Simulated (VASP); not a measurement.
Wanted: the native input for a VASP 6.6.1 run.

- Task: relaxation of cell and atoms
- Functional: PBEsol
- Potentials or basis: VASP PAW PBE potentials, release 64 (Y_sv, S)
- Cutoff: 600 eV
- k mesh: 8 × 8 × 8
- Occupations: gaussian, width 0.02 eV
- Spin: no spin polarisation
- Further INCAR settings: ALGO = Normal; EDIFF = 1e-07; IBRION = 2; EDIFFG = -0.004; NSW = 80; ISIF = 3

The structure of YS lies in POSCAR:

```
YS
1.0
    0.0000000000      2.7436500000      2.7436500000
    2.7436500000      0.0000000000      2.7436500000
    2.7436500000      2.7436500000      0.0000000000
Y S
1 1
Direct
    0.5000000000      0.5000000000      0.5000000000
    0.0000000000      0.0000000000      0.0000000000
```

These files were run (other wordings do the same):

INCAR

```
PREC = Accurate
ENCUT = 600
EDIFF = 1E-7
ISMEAR = 0
SIGMA = 0.02
LREAL = F
LASPH = T
NELM = 60
ALGO = Normal
ISIF = 3
LWAVE = F
LCHARG = F
GGA = PS
IBRION = 2
NSW = 80
EDIFFG = -0.004
```

KPOINTS

```
Automatic mesh
0
Gamma
  8 8 8
```

Potentials or basis: VASP PAW PBE potentials, release 64 (Y_sv, S).

Run with:

```bash
$ cat potpaw_PBE.64/Y_sv/POTCAR potpaw_PBE.64/S/POTCAR > POTCAR
$ mpirun -np 1 vasp_std > vasp.out
```

It gave:

```json
{
  "Relaxed volume": "20.36 Å³/atom",
  "Relaxed cell": "a = 3.862 Å, b = 3.862 Å, c = 3.862 Å, α = 60.00°, β = 60.00°, γ = 60.00°",
  "Space group after relaxing (to 0.05 Å)": "Fm-3m (No. 225)",
  "Energy gained by relaxing": "1.3 meV/atom",
  "Ionic steps": "3",
  "Pressure after relaxing": "0.0 GPa",
  "Band gap on the k mesh": "none (metal or under the smearing width)"
}
```

Caveat: the PAW data sets were made with another functional, which shifts forces and pressure a little.

Run time: 25 s on 1 thread of Intel(R) Xeon(R) 6975P-C (Granite Rapids), with other jobs on the host, peak memory 0.2 GiB.
